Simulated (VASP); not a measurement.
# Gap, carriers and strain in BaS (Fm-3m), part 6 of 9

Aim: the gap of BaS, the masses at its band edges and their response to strain. The start is a cell from a database of measured crystal structures.

VASP 6.6.1, plane waves and PAW; the level of theory is named at each step.

So far, least gap on mesh and path (eV): step 3 (bands on a dense mesh, PBE) 2.11; step 5 (bands with spin-orbit coupling, PBE, spin-orbit coupling) 2.06; step 8 (bands on the mesh of the strain series, PBE) 2.11.

**10. Bands of the strained cell, strain hydrostatic -0.5 %**

Level of this step: PBE; plane waves and PAW (Ba_sv, S) (VASP).

The gap is read at the strained, relaxed geometry.

INCAR

```
SYSTEM = BaS
PREC = Accurate
ENCUT = 400
EDIFF = 1E-06
NELM = 100
ISMEAR = 0
SIGMA = 0.02
LREAL = .FALSE.
ALGO = Normal
GGA = PE
NBANDS = 20
LORBIT = 11
LWAVE = .FALSE.
LCHARG = .FALSE.
KPAR = 4
ISIF = 2
```

POSCAR

```
BaS
1.0
    0.0000000000      3.1777812500      3.1777812500
    3.1777812500      0.0000000000      3.1777812500
    3.1777812500      3.1777812500      0.0000000000
Ba S
1 1
Direct
    0.0000000000      0.0000000000      0.0000000000
    0.5000000000      0.5000000000      0.5000000000
```

KPOINTS

```
Automatic mesh
0
Gamma
8 8 8
0 0 0
```

KPOINTS_OPT

```
Line mode
16
Line-mode
Reciprocal
  0.00000000   0.00000000   0.00000000 GAMMA
  0.50000000   0.00000000   0.50000000 X

  0.50000000   0.00000000   0.50000000 X
  0.50000000   0.25000000   0.75000000 W

  0.50000000   0.25000000   0.75000000 W
  0.37500000   0.37500000   0.75000000 K

  0.37500000   0.37500000   0.75000000 K
  0.00000000   0.00000000   0.00000000 GAMMA

  0.00000000   0.00000000   0.00000000 GAMMA
  0.50000000   0.50000000   0.50000000 L

  0.50000000   0.50000000   0.50000000 L
  0.62500000   0.25000000   0.62500000 U

  0.62500000   0.25000000   0.62500000 U
  0.50000000   0.25000000   0.75000000 W

  0.50000000   0.25000000   0.75000000 W
  0.50000000   0.50000000   0.50000000 L

  0.50000000   0.50000000   0.50000000 L
  0.37500000   0.37500000   0.75000000 K

  0.62500000   0.25000000   0.62500000 U
  0.50000000   0.00000000   0.50000000 X
```

The projector-augmented-wave data sets are Ba_sv and S (PBE family, release 64).

Command:

```sh
> mpirun -np 4 vasp_std
```

Log:

```text
[... set-up lines as in an earlier step ...]
 entering main loop
       N       E                     dE             d eps       ncg     rms          rms(c)
DAV:   1     0.677589334722E+02    0.67759E+02   -0.56236E+03  1160   0.562E+02
DAV:   2    -0.668763495183E+01   -0.74447E+02   -0.67936E+02  1512   0.131E+02
DAV:   3    -0.105755907299E+02   -0.38880E+01   -0.38562E+01  1508   0.284E+01
DAV:   4    -0.106479280272E+02   -0.72337E-01   -0.72309E-01  1468   0.389E+00
DAV:   5    -0.106496376589E+02   -0.17096E-02   -0.17096E-02  1444   0.510E-01    0.491E+00
DAV:   6    -0.101570874647E+02    0.49255E+00   -0.38845E-01  1308   0.369E+00    0.342E+00
DAV:   7    -0.101584634111E+02   -0.13759E-02   -0.16131E-01  1512   0.184E+00    0.207E+00
DAV:   8    -0.101734311181E+02   -0.14968E-01   -0.21666E-02  1328   0.883E-01    0.357E-01
DAV:   9    -0.101720425065E+02    0.13886E-02   -0.25971E-03  1332   0.303E-01    0.119E-01
DAV:  10    -0.101728858613E+02   -0.84335E-03   -0.11160E-03  1236   0.171E-01    0.211E-02
DAV:  11    -0.101728926012E+02   -0.67399E-05   -0.43712E-05  1448   0.347E-02    0.100E-02
DAV:  12    -0.101728948577E+02   -0.22566E-05   -0.42697E-06  1320   0.996E-03    0.623E-03
DAV:  13    -0.101728951200E+02   -0.26230E-06   -0.14480E-06  1260   0.573E-03
   1 F= -.10172895E+02 E0= -.10172895E+02  d E =-.160770E-20
 Start KPOINTS_OPT (optional k-point list driver)
k-point batch [1-29\160]
       N       E                     dE             ncg
DAV:   1    -0.132357796583E+04   -0.11020E+05     1160
DAV:   2    -0.332080219136E+04   -0.19972E+04     1472
DAV:   3    -0.342045862183E+04   -0.99656E+02     1548
DAV:   4    -0.342187808029E+04   -0.14195E+01     1436
DAV:   5    -0.342191080439E+04   -0.32724E-01     1468
DAV:   6    -0.342191175395E+04   -0.94957E-03     1428
DAV:   7    -0.342191178467E+04   -0.30715E-04     1420
DAV:   8    -0.342191178566E+04   -0.98838E-06     1048
[...]
k-point batch [146-160\160]
       N       E                     dE             ncg
DAV:   1     0.545181615963E+04   -0.73753E+04      600
DAV:   2     0.444346705183E+04   -0.10083E+04      764
DAV:   3     0.439348582294E+04   -0.49981E+02      788
DAV:   4     0.439272402597E+04   -0.76180E+00      744
DAV:   5     0.439270501690E+04   -0.19009E-01      744
DAV:   6     0.439270446366E+04   -0.55323E-03      780
DAV:   7     0.439270444572E+04   -0.17945E-04      752
DAV:   8     0.439270444512E+04   -0.59567E-06      520
```

It took 13 s on 4 MPI ranks of Intel Xeon 6975P-C (Granite Rapids), shared host; peak memory 0.69 GiB.

From OUTCAR (step 10):

```text
   NELECT =      16.0000    total number of electrons

 E-fermi :   1.6566

 k-point     1 :       0.0000    0.0000    0.0000
  band No.  band energies     occupation
    ...
      4      -9.5472      2.00000
      5      -8.8516      2.00000
      6       1.5329      2.00000
      7       1.5329      2.00000
      8       1.5329      2.00000
      9       5.2048      0.00000
     10       5.4023      0.00000
     11       5.4023      0.00000
     12       5.4023      0.00000
     13       6.3450      0.00000
    ...

  Total        0.8701041      0.8701041      0.8701041     -0.0000000     -0.0000000      0.0000000
  in kB       21.7209985     21.7209985     21.7209985     -0.0000000     -0.0000000      0.0000000
  external PRESSURE =      21.7209985 kB  Pullay stress =       0.0000000 kB

 POSITION                                       TOTAL-FORCE (eV/Angst)
 -----------------------------------------------------------------------------------
      0.00000      0.00000      0.00000         0.000000      0.000000      0.000000
      3.17778      3.17778      3.17778        -0.000000     -0.000000     -0.000000
 -----------------------------------------------------------------------------------
    total drift:                               -0.000000      0.000000      0.000000

  FREE ENERGIE OF THE ION-ELECTRON SYSTEM (eV)
  ---------------------------------------------------
  free  energy   TOTEN  =       -10.1728951200 eV

  energy  without entropy=      -10.1728951200  energy(sigma->0) =      -10.17289512

[... 9 parts as in an earlier step ...]

[... 8 further parts left out ...]
```

This step gave:

- bands: 20
- Fermi energy: 1.657 eV
- pressure: 2.172 GPa
- least gap on mesh and path: 2.081 eV
- least direct gap on mesh and path: 2.209 eV
- least direct gap at k: 0.5, 0, 0.5

Electronic bands along the path, in eV, zero at the valence-band top; v1 is the highest filled band, c1 the lowest empty one:

```
          point     v3     v2     v1    c1    c2    c3    c4
              Γ   0.00   0.00   0.00  3.67  3.87  3.87  3.87
0.53 of the way  -1.31  -0.17  -0.17  2.70  4.88  5.38  5.99
              X  -0.51  -0.13  -0.13  2.08  5.97  6.12  7.58
0.53 of the way  -0.73  -0.52  -0.32  2.83  6.09  6.19  7.00
              W  -1.14  -0.48  -0.48  4.30  4.30  6.37  6.95
0.53 of the way  -1.06  -0.53  -0.52  3.53  5.33  6.51  7.10
              K  -0.96  -0.62  -0.53  3.29  6.01  6.68  6.82
0.53 of the way  -1.36  -0.86  -0.30  4.02  4.62  4.96  5.72
              Γ   0.00   0.00   0.00  3.67  3.87  3.87  3.87
0.47 of the way  -1.07  -0.59  -0.59  4.06  4.66  4.66  5.31
              L  -1.97  -1.12  -1.12  5.59  5.74  6.36  6.36
0.47 of the way  -1.63  -0.98  -0.88  4.68  5.45  6.36  7.06
              U  -0.96  -0.62  -0.53  3.29  6.01  6.68  6.82
0.53 of the way  -1.07  -0.52  -0.52  3.60  5.20  6.48  7.07
              W  -1.14  -0.48  -0.48  4.30  4.30  6.37  6.95
0.53 of the way  -1.55  -0.91  -0.83  4.77  4.97  6.66  7.01
              L  -1.97  -1.12  -1.12  5.59  5.74  6.36  6.36
0.53 of the way  -1.55  -0.94  -0.82  4.49  5.46  6.38  7.03
              K  -0.96  -0.62  -0.53  3.29  6.01  6.68  6.82
      jump to U  -0.96  -0.62  -0.53  3.29  6.01  6.68  6.82
0.53 of the way  -0.51  -0.38  -0.27  2.38  6.31  6.39  6.99
              X  -0.51  -0.13  -0.13  2.08  5.97  6.12  7.58
```

Of the projections kept (Ba, S), the largest for each band there; the rest of the weight can lie on other orbitals:

```
point      v3      v2      v1       c1       c2       c3       c4
    Γ  S 0.96  S 0.96  S 0.96  Ba 0.50  Ba 1.00  Ba 1.00  Ba 1.00
    X  S 0.79  S 0.90  S 0.90  Ba 1.00  Ba 1.00  Ba 0.78  Ba 1.00
    W  S 0.84  S 0.80  S 0.80  Ba 0.80  Ba 0.80  Ba 0.87  Ba 1.00
    K  S 0.82  S 0.84  S 0.79  Ba 0.85  Ba 0.77  Ba 0.86  Ba 1.00
    Γ  S 0.96  S 0.96  S 0.96  Ba 0.50  Ba 1.00  Ba 1.00  Ba 1.00
    L  S 0.79  S 0.80  S 0.80  Ba 0.67  Ba 0.77  Ba 0.93  Ba 0.93
```

The electronic bands as a text plot (rows in eV, shown from -2.0 to 8.1 only):

```
    7.9 |       ++++     +  ++                 +     +      + +++
    7.5 |   +   +++++++++              +      ++ ++++        + ++
    7.0 |      +    +++++    ++             ++ ++++++++   ++  ++
    6.6 |          +   ++++           +   ++ ++++  +++++ +  +++
    6.2 |  + ++  ++++++   ++++++       ++++++    ++    +++++  +++
    5.8 | +    +++  +   ++ +   +     ++ +++   ++        +   ++
    5.4 |   ++++       +  +++ + +   +  + + +++  +     ++ +++
    4.9 |+++ ++      +     + +++++++ ++ +        +   ++   +
    4.5 |  ++         +     + ++    ++ +    +      ++      +
    4.1 |+++          +   +  +++++ ++++      +    +         +
    3.7 |++          + + +     ++++++         +  +
    3.3 |  +        +   +                      ++            +
    2.8 |   ++                                                +
    2.4 |     ++   +                                           +
    2.0 |       +++                                             +
    1.6 |
    1.2 |
    0.8 |
    0.3 |
   -0.1 |***********          *******                          **
   -0.5 | *     ************** **   ***      ********       *****
   -0.9 |  *   *    ** *********     * ***********   **********
   -1.3 |   ***       *  **  **       *      *    ***      **
   -1.8 |                  **          ******        ******
         Γ       X    W  K        Γ      L     U  W     L   K|U X
```

On this path the gap is indirect, 2.08 eV, with the valence top at Γ and the conduction bottom at X. The least direct gap is 2.21 eV.

**11. Strained cell, atoms relaxed, strain hydrostatic 0.5 %**

INCAR, as its differences from that of step 10:

```diff
@@ -10,3 +10,3 @@
 GGA = PE
-NBANDS = 20
+NBANDS = 14
 LORBIT = 11
@@ -15,2 +15,5 @@
 KPAR = 4
+IBRION = 2
+NSW = 30
 ISIF = 2
+EDIFFG = -0.003
```

POSCAR

```
BaS
1.0
    0.0000000000      3.2097187500      3.2097187500
    3.2097187500      0.0000000000      3.2097187500
    3.2097187500      3.2097187500      0.0000000000
Ba S
1 1
Direct
    0.0000000000      0.0000000000      0.0000000000
    0.5000000000      0.5000000000      0.5000000000
```

KPOINTS is that of step 10.

Command:

```sh
> mpirun -np 4 vasp_std
```

Log:

```text
[... set-up lines as in an earlier step ...]
 entering main loop
       N       E                     dE             d eps       ncg     rms          rms(c)
DAV:   1     0.741468627170E+02    0.74147E+02   -0.58774E+03   812   0.800E+02
DAV:   2    -0.648348339028E+01   -0.80630E+02   -0.72131E+02  1082   0.157E+02
DAV:   3    -0.106059409059E+02   -0.41225E+01   -0.40949E+01  1110   0.392E+01
DAV:   4    -0.106760262569E+02   -0.70085E-01   -0.70063E-01  1026   0.536E+00
[...]
DAV:  11    -0.101906917747E+02   -0.11060E-03   -0.14039E-04   992   0.702E-02    0.172E-02
DAV:  12    -0.101906960180E+02   -0.42434E-05   -0.80439E-06   956   0.185E-02    0.475E-03
DAV:  13    -0.101906957984E+02    0.21960E-06   -0.59636E-07   778   0.491E-03
   1 F= -.10190696E+02 E0= -.10190696E+02  d E =-.101907E+02
[...]
reached required accuracy - stopping structural energy minimisation
```

Run time: 3.4 s. Hardware: 4 MPI ranks; peak memory 0.64 GiB.

From OUTCAR (step 11):

```text
  Total        0.3043551      0.3043551      0.3043551      0.0000000      0.0000000      0.0000000
  in kB        7.3732723      7.3732723      7.3732723      0.0000000      0.0000000      0.0000000
  external PRESSURE =       7.3732723 kB  Pullay stress =       0.0000000 kB

 POSITION                                       TOTAL-FORCE (eV/Angst)
 -----------------------------------------------------------------------------------
      0.00000      0.00000      0.00000         0.000000     -0.000000      0.000000
      3.20972      3.20972      3.20972        -0.000000      0.000000     -0.000000
 -----------------------------------------------------------------------------------
    total drift:                               -0.000000      0.000000      0.000000

  FREE ENERGIE OF THE ION-ELECTRON SYSTEM (eV)
  ---------------------------------------------------
  free  energy   TOTEN  =       -10.1906957984 eV

  energy  without entropy=      -10.1906957984  energy(sigma->0) =      -10.19069580

[... 2 parts as in an earlier step ...]

[... 2 further parts left out ...]
[key lines of the parts left out:]
E-fermi :   1.5146
```

The forces vanish from the start, and no atom moves.

**12. Bands of the strained cell, strain hydrostatic 0.5 %**

INCAR, as its differences from that of step 11:

```diff
@@ -10,3 +10,3 @@
 GGA = PE
-NBANDS = 14
+NBANDS = 20
 LORBIT = 11
@@ -15,5 +15,2 @@
 KPAR = 4
-IBRION = 2
-NSW = 30
 ISIF = 2
-EDIFFG = -0.003
```

POSCAR is that of step 11.

KPOINTS is that of step 11.

KPOINTS_OPT is that of step 10.

Command:

```sh
> mpirun -np 4 vasp_std
```

Log:

```text
[... set-up lines as in an earlier step ...]
 entering main loop
       N       E                     dE             d eps       ncg     rms          rms(c)
DAV:   1     0.668077990839E+02    0.66808E+02   -0.55473E+03  1160   0.561E+02
DAV:   2    -0.694748127732E+01   -0.73755E+02   -0.67961E+02  1532   0.131E+02
DAV:   3    -0.106144183319E+02   -0.36669E+01   -0.36356E+01  1480   0.278E+01
DAV:   4    -0.106762289742E+02   -0.61811E-01   -0.61780E-01  1496   0.359E+00
[...]
DAV:  11    -0.101906925924E+02   -0.29003E-04   -0.52069E-05  1448   0.333E-02    0.101E-02
DAV:  12    -0.101906954261E+02   -0.28337E-05   -0.39215E-06  1288   0.969E-03    0.537E-03
DAV:  13    -0.101906957168E+02   -0.29072E-06   -0.11321E-06  1292   0.500E-03
   1 F= -.10190696E+02 E0= -.10190696E+02  d E =-.154948E-35
 Start KPOINTS_OPT (optional k-point list driver)
k-point batch [1-29\160]
       N       E                     dE             ncg
DAV:   1    -0.133888457913E+04   -0.10813E+05     1160
DAV:   2    -0.340221729753E+04   -0.20633E+04     1524
DAV:   3    -0.350981822883E+04   -0.10760E+03     1484
DAV:   4    -0.351150534237E+04   -0.16871E+01     1432
DAV:   5    -0.351154503456E+04   -0.39692E-01     1500
DAV:   6    -0.351154622706E+04   -0.11925E-02     1460
DAV:   7    -0.351154626707E+04   -0.40001E-04     1460
DAV:   8    -0.351154626829E+04   -0.12281E-05      988
DAV:   9    -0.351154626842E+04   -0.12514E-06      832
[...]
k-point batch [146-160\160]
       N       E                     dE             ncg
DAV:   1     0.542394363127E+04   -0.73561E+04      600
DAV:   2     0.440535752179E+04   -0.10186E+04      792
DAV:   3     0.435292478059E+04   -0.52433E+02      736
DAV:   4     0.435209992342E+04   -0.82486E+00      772
DAV:   5     0.435207783478E+04   -0.22089E-01      748
DAV:   6     0.435207717597E+04   -0.65881E-03      780
DAV:   7     0.435207715423E+04   -0.21731E-04      752
DAV:   8     0.435207715352E+04   -0.71125E-06      520
```

The job ended after 13 s (4 MPI ranks; peak memory 0.73 GiB; 49 s of CPU time).

OUTCAR, selected parts (step 12):

```text
  Total        0.3051974      0.3051974      0.3051974      0.0000000      0.0000000      0.0000000
  in kB        7.3936763      7.3936763      7.3936763      0.0000000      0.0000000      0.0000000
  external PRESSURE =       7.3936763 kB  Pullay stress =       0.0000000 kB

 POSITION                                       TOTAL-FORCE (eV/Angst)
 -----------------------------------------------------------------------------------
      0.00000      0.00000      0.00000         0.000000      0.000000      0.000000
      3.20972      3.20972      3.20972        -0.000000     -0.000000     -0.000000
 -----------------------------------------------------------------------------------
    total drift:                               -0.000000      0.000000      0.000000

  FREE ENERGIE OF THE ION-ELECTRON SYSTEM (eV)
  ---------------------------------------------------
  free  energy   TOTEN  =       -10.1906957168 eV

  energy  without entropy=      -10.1906957168  energy(sigma->0) =      -10.19069572

[... 2 parts as in an earlier step ...]

[... 1 further part left out ...]
[key lines of the parts left out:]
E-fermi :   1.5477
```

The run ends at a pressure of 0.74 GPa.

**13. Strained cell, atoms relaxed, strain along x -0.5 %**

INCAR, as its differences from that of step 12:

```diff
@@ -10,3 +10,3 @@
 GGA = PE
-NBANDS = 20
+NBANDS = 14
 LORBIT = 11
@@ -15,2 +15,5 @@
 KPAR = 4
+IBRION = 2
+NSW = 30
 ISIF = 2
+EDIFFG = -0.003
```

POSCAR

```
BaS
1.0
    0.0000000000      3.1937500000      3.1937500000
    3.1777812500      0.0000000000      3.1937500000
    3.1777812500      3.1937500000      0.0000000000
Ba S
1 1
Direct
    0.0000000000      0.0000000000      0.0000000000
    0.5000000000      0.5000000000      0.5000000000
```

KPOINTS is that of step 12.

Command:

```sh
> mpirun -np 4 vasp_std
```

Log:

```text
[... set-up lines as in an earlier step ...]
 entering main loop
       N       E                     dE             d eps       ncg     rms          rms(c)
DAV:   1     0.720726825412E+02    0.72073E+02   -0.59213E+03  1652   0.806E+02
DAV:   2    -0.662972468135E+01   -0.78702E+02   -0.71378E+02  2264   0.160E+02
DAV:   3    -0.105884652845E+02   -0.39587E+01   -0.39296E+01  2232   0.385E+01
DAV:   4    -0.106584571694E+02   -0.69992E-01   -0.69968E-01  2176   0.542E+00
[...]
DAV:  11    -0.101804210346E+02   -0.98937E-04   -0.12888E-04  2060   0.679E-02    0.161E-02
DAV:  12    -0.101804248002E+02   -0.37656E-05   -0.73923E-06  1958   0.179E-02    0.549E-03
DAV:  13    -0.101804246452E+02    0.15491E-06   -0.36882E-07  1558   0.391E-03
   1 F= -.10180425E+02 E0= -.10180425E+02  d E =-.101804E+02
[...]
reached required accuracy - stopping structural energy minimisation
```

Wall time 5.2 s (4 MPI ranks); peak memory 0.71 GiB; 18 s of CPU time.

OUTCAR, selected parts (step 13):

```text
  Total        0.7997868      0.6152852      0.6152852      0.0000000      0.0000000      0.0000000
  in kB       19.7664645     15.2065678     15.2065678      0.0000000      0.0000000      0.0000000
  external PRESSURE =      16.7265334 kB  Pullay stress =       0.0000000 kB

 POSITION                                       TOTAL-FORCE (eV/Angst)
 -----------------------------------------------------------------------------------
      0.00000      0.00000      0.00000         0.000000      0.000000      0.000000
      3.17778      3.19375      3.19375         0.000000      0.000000      0.000000
 -----------------------------------------------------------------------------------
    total drift:                               -0.000000      0.000000      0.000000

  FREE ENERGIE OF THE ION-ELECTRON SYSTEM (eV)
  ---------------------------------------------------
  free  energy   TOTEN  =       -10.1804246452 eV

  energy  without entropy=      -10.1804246452  energy(sigma->0) =      -10.18042465

[... 1 part as in an earlier step ...]

[... 3 further parts left out ...]
[key lines of the parts left out:]
E-fermi :   1.6708
```

The run keeps the 16 symmetry operations of its start, so it cannot find a distortion of lower symmetry.

The forces vanish from the start, and no atom moves.

(Continued in part 7 of 9.)

[Lines on the potential files, build, host, timing and source positions are cut from VASP's logs without a mark.]

[Logs are printed without paths, hosts, clocks, repeated set-up lines and the standing remarks that a program may print on its own settings, such as how far it seeks lower states.]

[Hosts, paths, dates, database ids (printed as entryN), source tags and the programs' standing remarks are cut or masked in the printed files.]

[In band tables of VASP the shares of atoms and orbitals are scaled to a sum of 1 inside the atoms' spheres.]

[Gaps and slopes under strain along one axis are those of the sampled path and mesh points; where strain splits equal valleys, another of them can be the edge.]
